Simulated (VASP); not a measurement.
# B2W (P6/mmm) in VASP: further runs

Runs on B2W. Level: PBEsol. Tasks: single point.

Program: VASP 6.6.1. These are calculated values, not measurements. Logs are shortened: lines on timing, memory, paths and dates and some standing lists are left out, and cuts for length are marked.

## Step 1: The structure

It takes space group P6/mmm (No. 191, hexagonal). Conventional cell: a = 2.903 Å, b = 2.903 Å, c = 3.138 Å, α = 90.00°, β = 90.00°, γ = 120.00°. Around B (site symmetry -6m2) lie 3 B at 1.68 Å. W (site symmetry 6/mmm) is surrounded by 12 B at 2.30 Å.

## Step 2: Single point, PBEsol

Input file INCAR:

```
SYSTEM = B2W
PREC = Accurate
ENCUT = 520
EDIFF = 1E-7
ISMEAR = 0
SIGMA = 0.1
LREAL = .FALSE.
LASPH = .TRUE.
NELM = 60
ALGO = Normal
ISIF = 2
LWAVE = .FALSE.
LCHARG = .TRUE.
GGA = PS
LELF = .TRUE.
LVHAR = .TRUE.
NBANDS = 17
```

Input file KPOINTS:

```
regular mesh
0
G
  18 18 12
  0 0 0
```

Input file POSCAR:

```
B2W
1.0
    2.9030184196      0.0000000000      0.0000000000
   -1.4515092098      2.5140876990      0.0000000000
    0.0000000000      0.0000000000      3.1377939839
B W
2 1
Direct
    0.3333333333      0.6666666667      0.5000000000
    0.6666666667      0.3333333333      0.5000000000
    0.0000000000      0.0000000000      0.0000000000
```

Potentials or basis: VASP PAW PBE potentials, release 64 (B, W_sv).

Launch:

```
$ cat potpaw_PBE.64/B/POTCAR potpaw_PBE.64/W_sv/POTCAR > POTCAR
$ mpirun -np 1 vasp_std > vasp.out
```

OUTCAR:

```text
SYSTEM = B2W
   PREC = Accurate
   ENCUT = 520
   EDIFF = 1E-7
   ISMEAR = 0
   LREAL = .FALSE.
   LASPH = .TRUE.
   NELM = 60
   ISIF = 2
   GGA = PS

 ion  position               nearest neighbor table
   1  0.333  0.667  0.500-   2 1.68   2 1.68   2 1.68   3 2.30   3 2.30   3 2.30   3 2.30   3 2.30
                             3 2.30
   2  0.667  0.333  0.500-   1 1.68   1 1.68   1 1.68   3 2.30   3 2.30   3 2.30   3 2.30   3 2.30
                             3 2.30
   3  0.000  0.000  0.000-   1 2.30   2 2.30   1 2.30   2 2.30   1 2.30   1 2.30   2 2.30   2 2.30
                             2 2.30   2 2.30   1 2.30   1 2.30

  LATTYP: Found a hexagonal cell.
 ALAT       =     2.9030184196
 C/A-ratio  =     1.0808729158

  Lattice vectors:

 A1 = (   2.9030184196,   0.0000000000,   0.0000000000)
 A2 = (  -1.4515092098,   2.5140876990,   0.0000000000)
 A3 = (   0.0000000000,   0.0000000000,   3.1377939839)

Analysis of symmetry for initial positions (statically):
=====================================================================
 Subroutine PRICEL returns:
 Original cell was already a primitive cell.

 Routine SETGRP: Setting up the symmetry group for a
 hexagonal supercell.

 Subroutine GETGRP returns: Found 24 space group operations
 (whereof 24 operations were pure point group operations)
 out of a pool of 24 trial point group operations.

The static configuration has the point symmetry D_6h.

Analysis of symmetry for dynamics (positions and initial velocities):
=====================================================================
 Subroutine PRICEL returns:
 Original cell was already a primitive cell.

 Routine SETGRP: Setting up the symmetry group for a
 hexagonal supercell.

 Subroutine GETGRP returns: Found 24 space group operations
 (whereof 24 operations were pure point group operations)
 out of a pool of 24 trial point group operations.

The dynamic configuration has the point symmetry D_6h.

 Subroutine INISYM returns: Found 24 space group operations
 (whereof 24 operations are pure point group operations),
 and found     1 'primitive' translations

----------------------------------------------------------------------------------------

                                     Primitive cell

  volume of cell :      22.9010

  direct lattice vectors                    reciprocal lattice vectors
     2.903018420  0.000000000  0.000000000     0.344469051  0.198879299  0.000000000
    -1.451509210  2.514087699  0.000000000     0.000000000  0.397758599  0.000000000
     0.000000000  0.000000000  3.137793984     0.000000000  0.000000000  0.318695238

  length of vectors
     2.903018420  2.903018420  3.137793984     0.397758599  0.397758599  0.318695238

  position of ions in fractional coordinates (direct lattice)
     0.333333333  0.666666667  0.500000000
     0.666666667  0.333333333  0.500000000
     0.000000000  0.000000000  0.000000000

  ion indices of the primitive-cell ions
   primitive index   ion index
                 1           1
                 2           2
                 3           3

----------------------------------------------------------------------------------------

 KPOINTS: regular mesh

Automatic generation of k-mesh.
 Grid dimensions read from file:
 generate k-points for:   18   18   12

 Generating k-lattice:

  Cartesian coordinates                     Fractional coordinates (reciprocal lattice)
     0.019137169  0.011048850  0.000000000     0.055555556  0.000000000  0.000000000
     0.000000000  0.022097700  0.000000000     0.000000000  0.055555556  0.000000000
     0.000000000  0.000000000  0.026557936     0.000000000  0.000000000  0.083333333

  Length of vectors
     0.022097700  0.022097700  0.026557936

  Shift w.r.t. Gamma in fractional coordinates (k-lattice)
     0.000000000  0.000000000  0.000000000

 Subroutine IBZKPT returns following result:
 ===========================================

 Found    259 irreducible k-points:

 Following reciprocal coordinates:
            Coordinates               Weight
  0.000000  0.000000  0.000000      1.000000
  0.055556  0.000000  0.000000      6.000000
  0.111111  0.000000  0.000000      6.000000
  0.166667 -0.000000  0.000000      6.000000
  0.222222  0.000000  0.000000      6.000000
  0.277778  0.000000  0.000000      6.000000
[... 16 lines left out ...]
  0.333333  0.111111  0.000000     12.000000
  0.388889  0.111111  0.000000     12.000000
 [... further k-points ...]
   k-points           NKPTS =    259   k-points in BZ     NKDIM =    259   number of bands    NBANDS=     17
   number of dos      NEDOS =    301   number of ions     NIONS =      3
   total plane-waves  NPLWV =  13824
   dimension x,y,z NGX =    24 NGY =   24 NGZ =   24
   dimension x,y,z NGXF=    48 NGYF=   48 NGZF=   48
   ions per type =               2   1
   NGX,Y,Z   is equivalent  to a cutoff of  13.74, 13.74, 12.72 a.u.
   NGXF,Y,Z  is equivalent  to a cutoff of  27.49, 27.49, 25.43 a.u.
 SYSTEM =  B2W
   PREC   = accura    normal or accurate (medium, high low for compatibility)
   ISTART =      0    job   : 0-new  1-cont  2-samecut
   ICHARG =      2    charge: 1-file 2-atom 10-const
   ISPIN  =      1    spin polarized calculation?
   LNONCOLLINEAR =      F non collinear calculations
   LSORBIT =      F    spin-orbit coupling
   LASPH  =      T    aspherical Exc in radial PAW
   ENCUT  =  520.0 eV  38.22 Ry    6.18 a.u.   5.40  5.40  5.83*2*pi/ulx,y,z
   NELM   =     60;   NELMIN=  2; NELMDL= -5     # of ELM steps
   EDIFF  = 0.1E-06   stopping-criterion for ELM
   LREAL  =      F    real-space projection
   EDIFFG = 0.1E-05   stopping-criterion for IOM
   NSW    =      0    number of steps for IOM
   IBRION =     -1    ionic relax: 0-MD 1-quasi-New 2-CG
   NFREE  =      0    steps in history (QN), initial steepest desc. (CG)
   ISIF   =      2    stress and relaxation
   ISYM   =      2    0-nonsym 1-usesym 2-fastsym
   POTIM  = 0.5000    time-step for ionic-motion
   TEBEG  =    0.0;   TEEND  =   0.0 temperature during run
   PSTRESS=    0.0 pullay stress
   NELECT =      20.0000    total number of electrons
   NUPDOWN=      -1.0000    fix difference up-down
   EMIN   =  10.00;   EMAX   =-10.00  energy-range for DOS
   EFERMI =   0.00;   METHOD = LEGACY
   ISMEAR =     0;   SIGMA  =   0.10  broadening in eV -4-tet -1-fermi 0-gaus
   EFERMI_NEDOS =   21; number of points for ismear=-14 and -15
   IALGO  =     38    algorithm
   IMIX   =      4    mixing-type and parameters
     AMIX     =   0.40;   BMIX     =  1.00
     AMIX_MAG =   1.60;   BMIX_MAG =  1.00
  volume/ion in A,a.u.               =       7.63        51.51
  Fermi-wavevector in a.u.,A,eV,Ry     =   1.564828  2.957096 33.316406  2.448687
  Thomas-Fermi vector in A             =   2.667394
   LORBIT       =      0    0 simple, 1 ext, 2 COOP (PROOUT), +10 PAW based schemes
   GGA     = PS    functional components
   LHFCALC =     F    Hartree Fock is set to
   AEXX    =    0.0000 exact exchange contribution
   IVDW    =     0    specifies the selected vdW correction
   LEPSILON=     F    determine dielectric tensor
   LRPA    =     F    only Hartree local field effects (RPA)
 non-spin polarized calculation
 Gauss-broadening in eV      SIGMA  =   0.10
  energy-cutoff  :      520.00
  volume of cell :       22.90
 maximum number of plane-waves:       637
 NGX is ok and might be reduce to    24
   NGX = 11   NGY = 11   NGZ = 11

 number of electron      20.0000000 magnetization

 Free energy of the ion-electron system (eV)
  ---------------------------------------------------
  ext. energy  EPLUGINS =         0.00000000
  ---------------------------------------------------
  free energy    TOTEN  =       -27.75433108 eV

  energy without entropy =      -27.74860353  energy(sigma->0) =      -27.75146731

 E-fermi :  14.1358     XC(G=0): -14.3897

 val. band max:       14.1243565420   @ k =   0.2222   0.0000   0.0000
 cond. band min:      14.1370117773   @ k =   0.1111   0.1111   0.2500
 fundamental gap:      0.0126552353
 Fermi energy:        14.1358064266

 k-point     1 :       0.0000    0.0000    0.0000
  band No.  band energies     occupation
      1     -60.8765      2.00000
      2     -25.3464      2.00000
      3     -24.8580      2.00000
      4     -24.8580      2.00000
      5      -3.0238      2.00000
      6       7.4780      2.00000
[... 9 lines left out ...]
     16      19.2247      0.00000
     17      22.4789      0.00000

 k-point     2 :       0.0556    0.0000    0.0000
  band No.  band energies     occupation
      1     -60.8745      2.00000
      2     -25.3420      2.00000
      3     -24.8860      2.00000
      4     -24.8644      2.00000
      5      -2.9448      2.00000
      6       7.5465      2.00000
[... 9 lines left out ...]
     16      19.5368      0.00000
     17      22.1847      0.00000

 k-point     3 :       0.1111    0.0000    0.0000
  band No.  band energies     occupation
      1     -60.8691      2.00000
      2     -25.3292      2.00000
      3     -24.9659      2.00000
      4     -24.8826      2.00000
      5      -2.7127      2.00000
      6       7.5542      2.00000
[... 9 lines left out ...]
     16      20.3446      0.00000
     17      21.5246      0.00000

 k-point     4 :       0.1667   -0.0000    0.0000
  band No.  band energies     occupation
      1     -60.8608      2.00000
      2     -25.3096      2.00000
      3     -25.0865      2.00000
      4     -24.9104      2.00000
      5      -2.3412      2.00000
      6       6.9133      2.00000
[... 9 lines left out ...]
     16      21.4897      0.00000
     17      21.5704      0.00000
[... 343 lines left out ...]
      1     -60.8270      2.00000
      2     -25.5179      2.00000
      3     -25.2288      2.00000
      4     -25.0663      2.00000
      5      -0.4049      2.00000
      6       4.6787      2.00000
[... 9 lines left out ...]
     16      24.4455      0.00000
     17      25.5399      0.00000

 k-point    23 :       0.3333    0.1111    0.0000
  band No.  band energies     occupation
      1     -60.8192      2.00000
      2     -25.6140      2.00000
      3     -25.2100      2.00000
      4     -25.1010      2.00000
      5       0.2879      2.00000
      6       3.9562      2.00000
[... 9 lines left out ...]
     16      23.6584      0.00000
     17      26.8216      0.00000

 k-point    24 :       0.3889    0.1111    0.0000
  band No.  band energies     occupation
      1     -60.8141      2.00000
      2     -25.6761      2.00000
      3     -25.1977      2.00000
      4     -25.1236      2.00000
      5       0.9418      2.00000
      6       3.2854      2.00000
[... 9 lines left out ...]
     16      23.8805      0.00000
     17      27.9920      0.00000

 [... further k-points ...]
[... 5 lines left out ...]
  --------------------------------------------------------------------------------------
  -------------------------------------------------------------------------------------
  Total        8.2384462      8.2384462      8.2110627     -0.0000000      0.0000000      0.0000000
  in kB      576.3698491    576.3698491    574.4540723     -0.0000000      0.0000000      0.0000000
  external PRESSURE =     575.7312568 kB  Pullay stress =       0.0000000 kB

 VOLUME and BASIS-vectors are now :
 -----------------------------------------------------------------------------
  energy-cutoff  :      520.00
  volume of cell :       22.90
      direct lattice vectors                 reciprocal lattice vectors
     2.903018420  0.000000000  0.000000000     0.344469051  0.198879299  0.000000000
    -1.451509210  2.514087699  0.000000000     0.000000000  0.397758599  0.000000000
     0.000000000  0.000000000  3.137793984     0.000000000  0.000000000  0.318695238

 POSITION                                       TOTAL-FORCE (eV/Angst)
 -----------------------------------------------------------------------------------
     -0.00000      1.67606      1.56890         0.000000     -0.000000     -0.000000
      1.45151      0.83803      1.56890        -0.000000      0.000000      0.000000
      0.00000      0.00000      0.00000         0.000000      0.000000      0.000000
 -----------------------------------------------------------------------------------
    total drift:                               -0.000000      0.000000      0.000000

  FREE ENERGIE OF THE ION-ELECTRON SYSTEM (eV)
  ---------------------------------------------------
  free  energy   TOTEN  =       -27.7543310847 eV

  energy  without entropy=      -27.7486035284  energy(sigma->0) =      -27.75146731
```

Run time: 26 s. Hardware: 1 thread of Intel Xeon 6975P-C (Granite Rapids), shared host; peak memory 0.22 GiB.

What came out:

| Property | Result |
| --- | --- |
| Free energy | -27.7543 eV |
| Pressure | 57.6 GPa |
| Band gap on the k mesh | none (metal or under the smearing width) |

Stress tensor (GPa, compression positive):
```
57.64  0.00  0.00
 0.00 57.64  0.00
 0.00  0.00 57.45
```

Caveat: the pressure on the cell as given is tens of GPa; the PAW data sets were made with another functional, which shifts forces and pressure a little.

(Continued in part 2 of 2.)
